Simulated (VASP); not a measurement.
# Si11NO24 (a cell with a defect) in VASP: relaxation of the atoms with PBE

Aim: the relaxation of the atoms of Si11NO24 (a cell with a defect) with PBE.

All numbers are computed with VASP 6.6.1; they aren't measurements. Logs are shortened: lines on timing, memory, paths and dates and some standing lists are left out, and cuts for length are marked.

## 1. The cell of the first run

The cell holds a defect, 36 atoms: a = 7.454 Å, b = 7.454 Å, c = 10.042 Å, α = 70.32°, β = 70.32°, γ = 71.37°.

## 2. Relaxation of the atoms, PBE

File INCAR:

```
PREC     = Accurate       # precision mode
ENCUT    = 520            # plane-wave cutoff, eV
EDIFF    = 1E-7           # SCF threshold, eV
ISMEAR   = -1             # smearing method
SIGMA    = 0.01           # smearing width, eV
LREAL    = Auto         
LASPH    = T              # aspherical terms in the spheres
NELM     = 120            # most SCF steps
ALGO     = Normal         # electronic algorithm
ISIF     = 2              # what is computed and relaxed
LWAVE    = F              # write WAVECAR
LCHARG   = F              # write CHGCAR
GGA      = PE             # functional
IBRION   = 2              # ionic algorithm
NSW      = 100            # ionic steps
EDIFFG   = -0.03          # ionic threshold
NELECT   = 192.0        
GGA_COMPAT= F            
NELMIN   = 4
```

File KPOINTS:

```
Automatic mesh
0
Gamma
  1 1 1
  0.25 0.25 0.25
```

File POSCAR:

```
Si11NO24
1.0
   -2.5104095100      4.3481568300      5.5092742100
    5.0208190300      0.0000000000      5.5092742100
    5.0208190300      8.6963136500      0.0000000000
Si O N
11 24 1
Direct
    0.4049040000      0.9284293300      0.0357853300
    0.9049040000      0.4284293300      0.2857853300
    0.0000000000      0.0000000000      0.2617626700
    0.5000000000      0.5000000000      0.0117626700
    0.0950960000      0.5715706700      0.4524520000
    0.5950960000      0.0715706700      0.2024520000
    0.4049040000      0.9284293300      0.5357853300
    0.9049040000      0.4284293300      0.7857853300
    0.0000000000      0.0000000000      0.7617626700
    0.0950960000      0.5715706700      0.9524520000
    0.5950960000      0.0715706700      0.7024520000
    0.0622038000      0.4766467000      0.3409667000
    0.5622038000      0.9766467000      0.0909667000
    0.0640233200      0.8081605100      0.3886982900
    0.5640233200      0.3081605100      0.1386982900
    0.1820486300      0.0234685400      0.1161971300
    0.6820486300      0.5234685400      0.3661971300
    0.3179513700      0.4765314600      0.4689557200
    0.8179513700      0.9765314600      0.2189557200
    0.4359766800      0.6918394900      0.0747902100
    0.9359766800      0.1918394900      0.3247902100
    0.4377962000      0.0233533000      0.3603919500
    0.9377962000      0.5233533000      0.1103919500
    0.0622038000      0.4766467000      0.8409667000
    0.5622038000      0.9766467000      0.5909667000
    0.0640233200      0.8081605100      0.8886982900
    0.5640233200      0.3081605100      0.6386982900
    0.1820486300      0.0234685400      0.6161971300
    0.6820486300      0.5234685400      0.8661971300
    0.3179513700      0.4765314600      0.9689557200
    0.8179513700      0.9765314600      0.7189557200
    0.4359766800      0.6918394900      0.5747902100
    0.9359766800      0.1918394900      0.8247902100
    0.4377962000      0.0233533000      0.8603919500
    0.9377962000      0.5233533000      0.6103919500
    0.5000000000      0.5000000000      0.5117626700
```

Potentials or basis: VASP PAW PBE potentials, release 64 (Si, O, N).

Started as:

```sh
> cat potpaw_PBE.64/Si/POTCAR potpaw_PBE.64/O/POTCAR potpaw_PBE.64/N/POTCAR > POTCAR
> mpirun -np 1 vasp_std > vasp.out
```

OUTCAR:

```text
PREC = Accurate
   ENCUT = 520
   EDIFF = 1E-7
   ISMEAR = -1
   LREAL = Auto
   LASPH = T
   NELM = 120
   ISIF = 2
   GGA = PE
   IBRION = 2
   NSW = 100
   EDIFFG = -0.03
   NELECT = 192.0
   NELMIN = 4

 ion  position               nearest neighbor table
   1  0.405  0.928  0.036-  34 1.63  16 1.63  20 1.63  13 1.63   4 3.12  11 3.12   3 3.12   6 3.12

   2  0.905  0.428  0.286-  23 1.63  17 1.63  21 1.63  12 1.63   3 3.12  10 3.12   5 3.12
   3  0.000  0.000  0.262-  14 1.63  21 1.63  19 1.63  16 1.63   2 3.12   5 3.12   6 3.12   1 3.12

   4  0.500  0.500  0.012-  15 1.63  20 1.63  30 1.63  29 1.63   1 3.12   6 3.12  10 3.12   8 3.12
[... 34 lines left out ...]
  34  0.438  0.023  0.860-   1 1.63  11 1.63
  35  0.938  0.523  0.610-   8 1.63   5 1.63
  36  0.500  0.500  0.512-  27 1.63  32 1.63  18 1.63  17 1.63

  LATTYP: Found a base centered monoclinic cell.
 ALAT       =    12.1085520629
 B/A-ratio  =     0.7181959996
 C/A-ratio  =     0.8293013073
 COS(beta)  =    -0.4146506542

  Lattice vectors:

 A1 = (   2.5104095100,  -4.3481568300,  -5.5092742100)
 A2 = (  -5.0208190300,   0.0000000000,  -5.5092742100)
 A3 = (   5.0208190300,   8.6963136500,   0.0000000000)

Analysis of symmetry for initial positions (statically):
=====================================================================
 Subroutine PRICEL returns:
 Original cell was already a primitive cell.

 Routine SETGRP: Setting up the symmetry group for a
 base centered monoclinic supercell.

 Subroutine GETGRP returns: Found  1 space group operations
 (whereof  1 operations were pure point group operations)
 out of a pool of  4 trial point group operations.

The static configuration has the point symmetry C_1 .

Analysis of symmetry for dynamics (positions and initial velocities):
=====================================================================
 Subroutine PRICEL returns:
 Original cell was already a primitive cell.

 Routine SETGRP: Setting up the symmetry group for a
 base centered monoclinic supercell.

 Subroutine GETGRP returns: Found  1 space group operations
 (whereof  1 operations were pure point group operations)
 out of a pool of  4 trial point group operations.

The dynamic configuration has the point symmetry C_1 .
[... 159 lines left out ...]
   EFERMI_NEDOS =   21; number of points for ismear=-14 and -15
   IALGO  =     38    algorithm
   IMIX   =      4    mixing-type and parameters
     AMIX     =   0.40;   BMIX     =  1.00
     AMIX_MAG =   1.60;   BMIX_MAG =  1.00
  volume/ion in A,a.u.               =      13.36        90.18
  Fermi-wavevector in a.u.,A,eV,Ry     =   1.205306  2.277697 19.766023  1.452762
  Thomas-Fermi vector in A             =   2.341006
   LORBIT       =      0    0 simple, 1 ext, 2 COOP (PROOUT), +10 PAW based schemes
   GGA     = PE    functional components
   LHFCALC =     F    Hartree Fock is set to
   AEXX    =    0.0000 exact exchange contribution
   IVDW    =     0    specifies the selected vdW correction
   LEPSILON=     F    determine dielectric tensor
   LRPA    =     F    only Hartree local field effects (RPA)
 conjugate gradient relaxation of ions
 non-spin polarized calculation
  energy-cutoff  :      520.00
  volume of cell :      481.10
 maximum number of plane-waves:     12934
 NGX is ok and might be reduce to    56
   NGX = 27   NGY = 27   NGZ = 37

--------------------------------------- Ionic step        1  -------------------------------------------

 number of electron     192.0000024 magnetization

 Free energy of the ion-electron system (eV)
  ---------------------------------------------------
  ext. energy  EPLUGINS =         0.00000000
  ---------------------------------------------------
  free energy    TOTEN  =      -273.47637633 eV

  energy without entropy =     -273.47632060  energy(sigma->0) =     -273.47634846

------------------------ aborting loop because EDIFF is reached ----------------------------------------

  FORCE on cell =-STRESS in cart. coord.  units (eV):
  Direction    XX          YY          ZZ          XY          YZ          ZX
  --------------------------------------------------------------------------------------
  -------------------------------------------------------------------------------------
  Total      -13.7305288    -14.5506892    -13.3568047     -0.8933269     -0.5006757      0.4486134
  in kB      -45.7260513    -48.4573878    -44.4814577     -2.9749993     -1.6673737      1.4939935
  external PRESSURE =     -46.2216323 kB  Pullay stress =       0.0000000 kB
[... 191 lines left out ...]
  FREE ENERGIE OF THE ION-ELECTRON SYSTEM (eV)
  ---------------------------------------------------
  free  energy   TOTEN  =      -275.3393200871 eV

  energy  without entropy=     -275.3393200871  energy(sigma->0) =     -275.33932009

[... ionic steps 4 to 65 ...]

--------------------------------------- Ionic step       66  -------------------------------------------

 number of electron     191.9999994 magnetization

------------------------ aborting loop because EDIFF is reached ----------------------------------------
[... 135 lines left out ...]
--------------------------------------- Ionic step       68  -------------------------------------------

 number of electron     191.9999994 magnetization

 Free energy of the ion-electron system (eV)
  ---------------------------------------------------
  ext. energy  EPLUGINS =         0.00000000
  ---------------------------------------------------
  free energy    TOTEN  =      -277.10793795 eV

  energy without entropy =     -277.10793795  energy(sigma->0) =     -277.10793795

 E-fermi :   0.9049     XC(G=0):  -8.8106

 val. band max:        0.5905877111   @ k =   0.2500   0.2500   0.2500
 cond. band min:       5.2178344934   @ k =   0.2500   0.2500   0.2500
 fundamental gap:      4.6272467823
 Fermi energy:         0.9049471817

 k-point     1 :       0.2500    0.2500    0.2500
  band No.  band energies     occupation
      1     -24.1528      2.00000
      2     -18.9256      2.00000
      3     -18.8539      2.00000
      4     -18.7492      2.00000
      5     -18.4247      2.00000
      6     -18.0938      2.00000
[... 100 lines left out ...]
    107       9.1457      0.00000
    108       9.3576      0.00000
 [bands above 108 left out]

------------------------ aborting loop because EDIFF is reached ----------------------------------------

  FORCE on cell =-STRESS in cart. coord.  units (eV):
  Direction    XX          YY          ZZ          XY          YZ          ZX
  --------------------------------------------------------------------------------------
  -------------------------------------------------------------------------------------
  Total      -20.0506841    -17.8826922    -20.0592179      2.5477286      0.7381809     -2.1911551
  in kB      -66.7737290    -59.5537805    -66.8021485      8.4845653      2.4583247     -7.2970877
  external PRESSURE =     -64.3765527 kB  Pullay stress =       0.0000000 kB
[... 51 lines left out ...]
  FREE ENERGIE OF THE ION-ELECTRON SYSTEM (eV)
  ---------------------------------------------------
  free  energy   TOTEN  =      -277.1079379494 eV

  energy  without entropy=     -277.1079379494  energy(sigma->0) =     -277.10793795

 reached required accuracy - stopping structural energy minimisation
```

OSZICAR:

```text
N       E                     dE             d eps       ncg     rms          rms(c)
DAV:   1     0.127223326686E+04    0.12722E+04   -0.10158E+05   238   0.154E+03
DAV:   2    -0.201231245548E+03   -0.14735E+04   -0.14453E+04   281   0.345E+02
DAV:   3    -0.308728052224E+03   -0.10750E+03   -0.10678E+03   268   0.102E+02
[... 662 lines left out ...]
DAV:   6    -0.277095217838E+03    0.46399E-06   -0.16268E-05   260   0.163E-02    0.633E-03
DAV:   7    -0.277095217615E+03    0.22264E-06   -0.19565E-06   260   0.559E-03    0.371E-03
DAV:   8    -0.277095217598E+03    0.16780E-07   -0.46373E-07   252   0.280E-03
  53 F= -.27709522E+03 E0= -.27709522E+03  d E =-.365044E-02
       N       E                     dE             d eps       ncg     rms          rms(c)
DAV:   1    -0.277095219165E+03   -0.15500E-05   -0.12386E+00   230   0.395E+00    0.212E-01
DA
```

Wall time 64 min (1 thread of AMD EPYC 9R45 (Zen 5), shared host); peak memory 0.58 GiB.

Results:

```
Free energy                  : -277.1079 eV
Energy gained by relaxing    : 100.9 meV/atom
Ionic steps                  : 68
Largest force after relaxing : 0.027 eV/Å
```

Forces on the atoms (eV/Å):
```
Si  -0.006  0.006 -0.010
Si   0.019 -0.001 -0.016
Si  -0.013  0.002  0.000
Si  -0.013 -0.019  0.000
Si   0.013  0.001  0.013
Si   0.025  0.006 -0.008
Si   0.022  0.001  0.006
Si   0.004 -0.012 -0.012
Si  -0.016  0.005  0.009
Si  -0.004 -0.001  0.010
Si   0.001 -0.005  0.001
O   -0.001  0.015  0.002
O    0.007 -0.001 -0.004
O    0.015 -0.008  0.013
O   -0.001 -0.005 -0.001
O   -0.004  0.000 -0.004
O    0.009  0.000  0.011
O   -0.016 -0.017  0.012
O   -0.005  0.000  0.008
O   -0.016 -0.006 -0.007
O   -0.004  0.007  0.002
O    0.000  0.004  0.001
O    0.013 -0.005 -0.007
O    0.007 -0.001 -0.010
O   -0.006  0.001  0.001
O    0.004  0.002  0.001
O    0.008  0.002  0.007
O    0.004  0.017 -0.010
O   -0.011 -0.005  0.002
O   -0.008 -0.002 -0.013
O   -0.007 -0.006  0.007
O   -0.004  0.005 -0.016
O   -0.009  0.002 -0.016
O   -0.007  0.012  0.009
O   -0.001  0.009  0.007
N   -0.002 -0.003  0.010
```

The path:
```csv
step,energy change (eV),largest force (eV/Å),pressure (GPa)
1,0.0000,5.2196,-4.62
3,-1.8629,2.3797,-5.91
5,-2.2926,2.0292,-6.34
7,-2.5644,0.9071,-6.97
9,-2.7177,0.8753,-7.45
11,-2.8514,0.6982,-7.49
13,-2.9701,0.6839,-7.05
15,-3.1038,0.6037,-6.83
17,-3.1730,0.5255,-6.91
19,-3.2452,0.5459,-7.07
21,-3.2969,0.4667,-7.03
23,-3.3460,0.4935,-7.01
25,-3.3864,0.3521,-7.04
27,-3.4162,0.5071,-7.00
29,-3.4628,0.3933,-6.76
31,-3.4876,0.3182,-6.63
33,-3.5089,0.4099,-6.56
35,-3.5399,0.3834,-6.58
37,-3.5592,0.2520,-6.56
39,-3.5694,0.2076,-6.50
41,-3.5817,0.3144,-6.49
43,-3.5906,0.2350,-6.46
45,-3.5989,0.1769,-6.38
47,-3.6049,0.1829,-6.34
49,-3.6100,0.1675,-6.34
51,-3.6152,0.1735,-6.37
53,-3.6188,0.1099,-6.38
55,-3.6216,0.1286,-6.41
57,-3.6236,0.1319,-6.45
59,-3.6262,0.0926,-6.46
61,-3.6278,0.0828,-6.46
63,-3.6294,0.1279,-6.44
65,-3.6307,0.0669,-6.44
67,-3.6312,0.0513,-6.44
68,-3.6316,0.0273,-6.44
```

Final structure:
```cif
data_structure
_symmetry_space_group_name_H-M 'P 1'
_symmetry_Int_Tables_number 1
_cell_length_a 7.4539
_cell_length_b 7.4539
_cell_length_c 10.0416
_cell_angle_alpha 70.319
_cell_angle_beta 70.319
_cell_angle_gamma 71.372
_cell_volume 481.10
loop_
_atom_site_label
_atom_site_type_symbol
_atom_site_fract_x
_atom_site_fract_y
_atom_site_fract_z
_atom_site_occupancy
Si1 Si 0.41458 0.94793 0.01875 1
Si2 Si 0.90058 0.42490 0.31572 1
Si3 Si 0.00895 0.00553 0.25705 1
Si4 Si 0.49995 0.50566 0.00787 1
Si5 Si 0.10444 0.58033 0.47357 1
Si6 Si 0.60169 0.07918 0.19098 1
Si7 Si 0.40594 0.90180 0.52052 1
Si8 Si 0.91520 0.41402 0.80441 1
Si9 Si 0.99332 0.99187 0.74870 1
Si10 Si 0.07210 0.57586 0.97945 1
Si11 Si 0.58035 0.07887 0.68339 1
O1 O 0.02649 0.45361 0.40909 1
O2 O 0.57604 0.00484 0.06467 1
O3 O 0.07828 0.80660 0.38106 1
O4 O 0.54873 0.31916 0.14606 1
O5 O 0.19439 0.02655 0.11448 1
O6 O 0.64977 0.53818 0.37123 1
O7 O 0.35391 0.45924 0.45712 1
O8 O 0.82326 0.99206 0.21303 1
O9 O 0.46641 0.71061 0.04799 1
O10 O 0.93773 0.19470 0.32805 1
O11 O 0.44992 0.99232 0.34635 1
O12 O 0.94340 0.55951 0.15039 1
O13 O 0.01918 0.42957 0.91712 1
O14 O 0.54659 0.96439 0.58442 1
O15 O 0.02059 0.80280 0.88609 1
O16 O 0.57926 0.32860 0.59720 1
O17 O 0.18189 0.96887 0.60733 1
O18 O 0.67877 0.49042 0.86016 1
O19 O 0.30307 0.50183 0.97430 1
O20 O 0.80243 0.00637 0.69673 1
O21 O 0.42708 0.64646 0.56916 1
O22 O 0.97217 0.18991 0.79189 1
O23 O 0.42593 0.05632 0.84326 1
O24 O 0.99503 0.55844 0.64413 1
N1 N 0.50257 0.49270 0.49828 1
```

Levels at points of the mesh, in eV from the Fermi level:
```
           k point  band 94  band 95  band 96  band 97  band 98  band 99
(0.25, 0.25, 0.25)    -0.53    -0.48    -0.31     4.31     5.25     5.58
```

Caveat: the k points lie up to 0.92 Å⁻¹ apart; the cell carries a net charge on a neutralising background, which shifts energy and pressure; the cell is charged against a uniform background, so pressure and absolute levels hang on convention.
